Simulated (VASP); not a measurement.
# YHg (Pm-3m) in VASP: single point with PBE

Aim: the single point of YHg with PBE.

All numbers are computed with VASP 6.6.1; they aren't measurements. Logs are shortened: lines on timing, memory, paths and dates and some standing lists are left out, and cuts for length are marked.

### Step 1. The crystal as given

It takes space group Pm-3m (No. 221, cubic). Conventional cell: a = 3.706 Å, b = 3.706 Å, c = 3.706 Å, α = 90.00°, β = 90.00°, γ = 90.00°. Y (site symmetry m-3m) is surrounded by 8 Hg at 3.21 Å. Hg (site symmetry m-3m) is surrounded by 8 Y at 3.21 Å.

The cell comes from a database or a generator and needn't be the stable form of this composition.

### Step 2. Single point, PBE

File INCAR:

```
PREC = Accurate
ENCUT = 520
EDIFF = 1E-6
ISMEAR = 0
SIGMA = 0.1
LREAL = F
LASPH = T
NELM = 100
ALGO = Normal
ISIF = 2
LWAVE = F
LCHARG = F
GGA = PE
NBANDS = 18
```

File KPOINTS:

```
regular mesh
0
Gamma
  6 6 6
```

File POSCAR:

```
YHg
1.0
    3.7062350000      0.0000000000      0.0000000000
    0.0000000000      3.7062350000      0.0000000000
    0.0000000000      0.0000000000      3.7062350000
Y Hg
1 1
Direct
    0.5000000000      0.5000000000      0.5000000000
    0.0000000000      0.0000000000      0.0000000000
```

Potentials or basis: VASP PAW PBE potentials, release 64 (Y_sv, Hg).

Launch:

```
$ cat potpaw_PBE.64/Y_sv/POTCAR potpaw_PBE.64/Hg/POTCAR > POTCAR
$ mpirun -np 1 vasp_std > vasp.out
```

OUTCAR:

```text
PREC = Accurate
   ENCUT = 520
   EDIFF = 1E-6
   ISMEAR = 0
   LREAL = F
   LASPH = T
   NELM = 100
   ISIF = 2
   GGA = PE

 ion  position               nearest neighbor table
   1  0.500  0.500  0.500-   2 3.21   2 3.21   2 3.21   2 3.21   2 3.21   2 3.21   2 3.21   2 3.21

   2  0.000  0.000  0.000-   1 3.21   1 3.21   1 3.21   1 3.21   1 3.21   1 3.21   1 3.21   1 3.21

  LATTYP: Found a simple cubic cell.
 ALAT       =     3.7062350000

  Lattice vectors:

 A1 = (   3.7062350000,   0.0000000000,   0.0000000000)
 A2 = (   0.0000000000,   3.7062350000,   0.0000000000)
 A3 = (   0.0000000000,   0.0000000000,   3.7062350000)

Analysis of symmetry for initial positions (statically):
=====================================================================
 Subroutine PRICEL returns:
 Original cell was already a primitive cell.

 Routine SETGRP: Setting up the symmetry group for a
 simple cubic supercell.

 Subroutine GETGRP returns: Found 48 space group operations
 (whereof 48 operations were pure point group operations)
 out of a pool of 48 trial point group operations.

The static configuration has the point symmetry O_h .

Analysis of symmetry for dynamics (positions and initial velocities):
=====================================================================
 Subroutine PRICEL returns:
 Original cell was already a primitive cell.

 Routine SETGRP: Setting up the symmetry group for a
 simple cubic supercell.

 Subroutine GETGRP returns: Found 48 space group operations
 (whereof 48 operations were pure point group operations)
 out of a pool of 48 trial point group operations.

The dynamic configuration has the point symmetry O_h .

 Subroutine INISYM returns: Found 48 space group operations
 (whereof 48 operations are pure point group operations),
 and found     1 'primitive' translations

----------------------------------------------------------------------------------------

                                     Primitive cell

  volume of cell :      50.9095

  direct lattice vectors                    reciprocal lattice vectors
     3.706235000  0.000000000  0.000000000     0.269815595  0.000000000  0.000000000
     0.000000000  3.706235000  0.000000000     0.000000000  0.269815595  0.000000000
     0.000000000  0.000000000  3.706235000     0.000000000  0.000000000  0.269815595

  length of vectors
     3.706235000  3.706235000  3.706235000     0.269815595  0.269815595  0.269815595

  position of ions in fractional coordinates (direct lattice)
     0.500000000  0.500000000  0.500000000
     0.000000000  0.000000000  0.000000000

  ion indices of the primitive-cell ions
   primitive index   ion index
                 1           1
                 2           2

----------------------------------------------------------------------------------------

 KPOINTS: regular mesh

Automatic generation of k-mesh.
 Grid dimensions read from file:
 generate k-points for:    6    6    6

 Generating k-lattice:

  Cartesian coordinates                     Fractional coordinates (reciprocal lattice)
     0.044969266  0.000000000  0.000000000     0.166666667  0.000000000  0.000000000
     0.000000000  0.044969266  0.000000000     0.000000000  0.166666667  0.000000000
     0.000000000  0.000000000  0.044969266     0.000000000  0.000000000  0.166666667

  Length of vectors
     0.044969266  0.044969266  0.044969266

  Shift w.r.t. Gamma in fractional coordinates (k-lattice)
     0.000000000  0.000000000  0.000000000

 Subroutine IBZKPT returns following result:
 ===========================================

 Found     20 irreducible k-points:

 Following reciprocal coordinates:
            Coordinates               Weight
  0.000000  0.000000  0.000000      1.000000
  0.166667  0.000000  0.000000      6.000000
  0.333333  0.000000  0.000000      6.000000
  0.500000  0.000000  0.000000      3.000000
  0.166667  0.166667  0.000000     12.000000
  0.333333  0.166667  0.000000     24.000000
[... 12 lines left out ...]
  0.500000  0.500000  0.333333      6.000000
  0.500000  0.500000  0.500000      1.000000
   k-points           NKPTS =     20   k-points in BZ     NKDIM =     20   number of bands    NBANDS=     18
   number of dos      NEDOS =    301   number of ions     NIONS =      2
   total plane-waves  NPLWV =  21952
   dimension x,y,z NGX =    28 NGY =   28 NGZ =   28
   dimension x,y,z NGXF=    56 NGYF=   56 NGZF=   56
   ions per type =               1   1
   NGX,Y,Z   is equivalent  to a cutoff of  12.56, 12.56, 12.56 a.u.
   NGXF,Y,Z  is equivalent  to a cutoff of  25.12, 25.12, 25.12 a.u.
 SYSTEM =  unknown system
   PREC   = accura    normal or accurate (medium, high low for compatibility)
   ISTART =      0    job   : 0-new  1-cont  2-samecut
   ICHARG =      2    charge: 1-file 2-atom 10-const
   ISPIN  =      1    spin polarized calculation?
   LNONCOLLINEAR =      F non collinear calculations
   LSORBIT =      F    spin-orbit coupling
   LASPH  =      T    aspherical Exc in radial PAW
   ENCUT  =  520.0 eV  38.22 Ry    6.18 a.u.   6.89  6.89  6.89*2*pi/ulx,y,z
   NELM   =    100;   NELMIN=  2; NELMDL= -5     # of ELM steps
   EDIFF  = 0.1E-05   stopping-criterion for ELM
   LREAL  =      F    real-space projection
   EDIFFG = 0.1E-04   stopping-criterion for IOM
   NSW    =      0    number of steps for IOM
   IBRION =     -1    ionic relax: 0-MD 1-quasi-New 2-CG
   NFREE  =      0    steps in history (QN), initial steepest desc. (CG)
   ISIF   =      2    stress and relaxation
   ISYM   =      2    0-nonsym 1-usesym 2-fastsym
   POTIM  = 0.5000    time-step for ionic-motion
   TEBEG  =    0.0;   TEEND  =   0.0 temperature during run
   PSTRESS=    0.0 pullay stress
   NELECT =      23.0000    total number of electrons
   NUPDOWN=      -1.0000    fix difference up-down
   EMIN   =  10.00;   EMAX   =-10.00  energy-range for DOS
   EFERMI =   0.00;   METHOD = LEGACY
   ISMEAR =     0;   SIGMA  =   0.10  broadening in eV -4-tet -1-fermi 0-gaus
   EFERMI_NEDOS =   21; number of points for ismear=-14 and -15
   IALGO  =     38    algorithm
   IMIX   =      4    mixing-type and parameters
     AMIX     =   0.40;   BMIX     =  1.00
     AMIX_MAG =   1.60;   BMIX_MAG =  1.00
  volume/ion in A,a.u.               =      25.45       171.78
  Fermi-wavevector in a.u.,A,eV,Ry     =   1.256178  2.373832 21.469762  1.577983
  Thomas-Fermi vector in A             =   2.389899
   LORBIT       =      0    0 simple, 1 ext, 2 COOP (PROOUT), +10 PAW based schemes
   GGA     = PE    functional components
   LHFCALC =     F    Hartree Fock is set to
   AEXX    =    0.0000 exact exchange contribution
   IVDW    =     0    specifies the selected vdW correction
   LEPSILON=     F    determine dielectric tensor
   LRPA    =     F    only Hartree local field effects (RPA)
 non-spin polarized calculation
 Gauss-broadening in eV      SIGMA  =   0.10
  energy-cutoff  :      520.00
  volume of cell :       50.91
 maximum number of plane-waves:      1406
 NGX is ok and might be reduce to    28
   NGX = 13   NGY = 13   NGZ = 13

 number of electron      23.0000006 magnetization

 Free energy of the ion-electron system (eV)
  ---------------------------------------------------
  ext. energy  EPLUGINS =         0.00000000
  ---------------------------------------------------
  free energy    TOTEN  =        -7.67112867 eV

  energy without entropy =       -7.65885934  energy(sigma->0) =       -7.66499401

 E-fermi :   3.9840     XC(G=0): -10.5189

 val. band max:        3.9612148249   @ k =   0.5000   0.0000   0.0000
 cond. band min:       4.0148782973   @ k =   0.3333   0.0000   0.0000
 fundamental gap:      0.0536634724
 Fermi energy:         3.9839516948

 k-point     1 :       0.0000    0.0000    0.0000
  band No.  band energies     occupation
      1     -39.3401      2.00000
      2     -19.2182      2.00000
      3     -19.2182      2.00000
      4     -19.2182      2.00000
      5      -3.9775      2.00000
      6      -3.8048      2.00000
[... 10 lines left out ...]
     17       8.3188      0.00000
     18       8.3188      0.00000

 k-point     2 :       0.1667    0.0000    0.0000
  band No.  band energies     occupation
      1     -39.3364      2.00000
      2     -19.2798      2.00000
      3     -19.2141      2.00000
      4     -19.2141      2.00000
      5      -3.7688      2.00000
      6      -3.7358      2.00000
[... 10 lines left out ...]
     17       9.9810      0.00000
     18       9.9810      0.00000

 k-point     3 :       0.3333    0.0000    0.0000
  band No.  band energies     occupation
      1     -39.3289      2.00000
      2     -19.4003      2.00000
      3     -19.2060      2.00000
      4     -19.2060      2.00000
      5      -3.6949      2.00000
      6      -3.5307      2.00000
[... 10 lines left out ...]
     17      12.2148      0.00000
     18      12.2148      0.00000

 k-point     4 :       0.5000    0.0000    0.0000
  band No.  band energies     occupation
      1     -39.3252      2.00000
      2     -19.4592      2.00000
      3     -19.2019      2.00000
      4     -19.2019      2.00000
      5      -3.6570      2.00000
      6      -3.4345      2.00000
[... 291 lines left out ...]
      4     -19.3478      2.00000
      5      -3.6538      2.00000
      6      -3.5339      2.00000
[... 10 lines left out ...]
     17       9.0774      0.00000
     18      11.8950      0.00000

 k-point    19 :       0.5000    0.5000    0.3333
  band No.  band energies     occupation
      1     -39.3009      2.00000
      2     -19.4018      2.00000
      3     -19.4018      2.00000
      4     -19.3429      2.00000
      5      -3.6347      2.00000
      6      -3.5539      2.00000
[... 10 lines left out ...]
     17       8.6465      0.00000
     18      10.1325      0.00000

 k-point    20 :       0.5000    0.5000    0.5000
  band No.  band energies     occupation
      1     -39.2973      2.00000
      2     -19.3968      2.00000
      3     -19.3968      2.00000
      4     -19.3968      2.00000
      5      -3.5707      2.00000
      6      -3.5707      2.00000
[... 10 lines left out ...]
     17       9.1956      0.00000
     18       9.1956      0.00000

------------------------ aborting loop because EDIFF is reached ----------------------------------------

  FORCE on cell =-STRESS in cart. coord.  units (eV):
  Direction    XX          YY          ZZ          XY          YZ          ZX
  --------------------------------------------------------------------------------------
  -------------------------------------------------------------------------------------
  Total        0.3267971      0.3267971      0.3267971      0.0000000      0.0000000      0.0000000
  in kB       10.2846608     10.2846608     10.2846608      0.0000000      0.0000000      0.0000000
  external PRESSURE =      10.2846608 kB  Pullay stress =       0.0000000 kB

 VOLUME and BASIS-vectors are now :
 -----------------------------------------------------------------------------
  energy-cutoff  :      520.00
  volume of cell :       50.91
      direct lattice vectors                 reciprocal lattice vectors
     3.706235000  0.000000000  0.000000000     0.269815595  0.000000000  0.000000000
     0.000000000  3.706235000  0.000000000     0.000000000  0.269815595  0.000000000
     0.000000000  0.000000000  3.706235000     0.000000000  0.000000000  0.269815595

 POSITION                                       TOTAL-FORCE (eV/Angst)
 -----------------------------------------------------------------------------------
      1.85312      1.85312      1.85312         0.000000      0.000000      0.000000
      0.00000      0.00000      0.00000         0.000000      0.000000      0.000000
 -----------------------------------------------------------------------------------
    total drift:                               -0.000000      0.000000      0.000000

  FREE ENERGIE OF THE ION-ELECTRON SYSTEM (eV)
  ---------------------------------------------------
  free  energy   TOTEN  =        -7.6711286707 eV

  energy  without entropy=       -7.6588593402  energy(sigma->0) =       -7.66499401
```

It took 12 s on 1 thread of Intel Xeon Platinum 8488C (Sapphire Rapids), shared host; peak memory 0.17 GiB.

Results:

* Free energy: -7.6711 eV
* Pressure: 1.0 GPa
* Band gap on the k mesh: none (metal or under the smearing width)

Levels at points of the mesh, in eV from the Fermi level:
```
           k point  band 8  band 9  band 10  band 11  band 12  band 13  band 14  band 15  band 16  band 17
(0.00, 0.00, 0.00)   -7.24   -7.24    -7.24     0.18     0.18     3.65     3.65     3.65     4.33     4.33
(0.50, 0.00, 0.00)   -7.35   -7.18    -5.05    -3.65    -0.02     0.98     0.98     3.43     4.61     8.43
(0.50, 0.50, 0.00)   -7.48   -6.85    -4.58    -0.61    -0.61     0.42     2.73     2.73     4.57     5.21
(0.50, 0.50, 0.50)   -6.84   -6.84    -2.00    -2.00    -2.00    -2.00     4.69     4.69     5.21     5.21
```
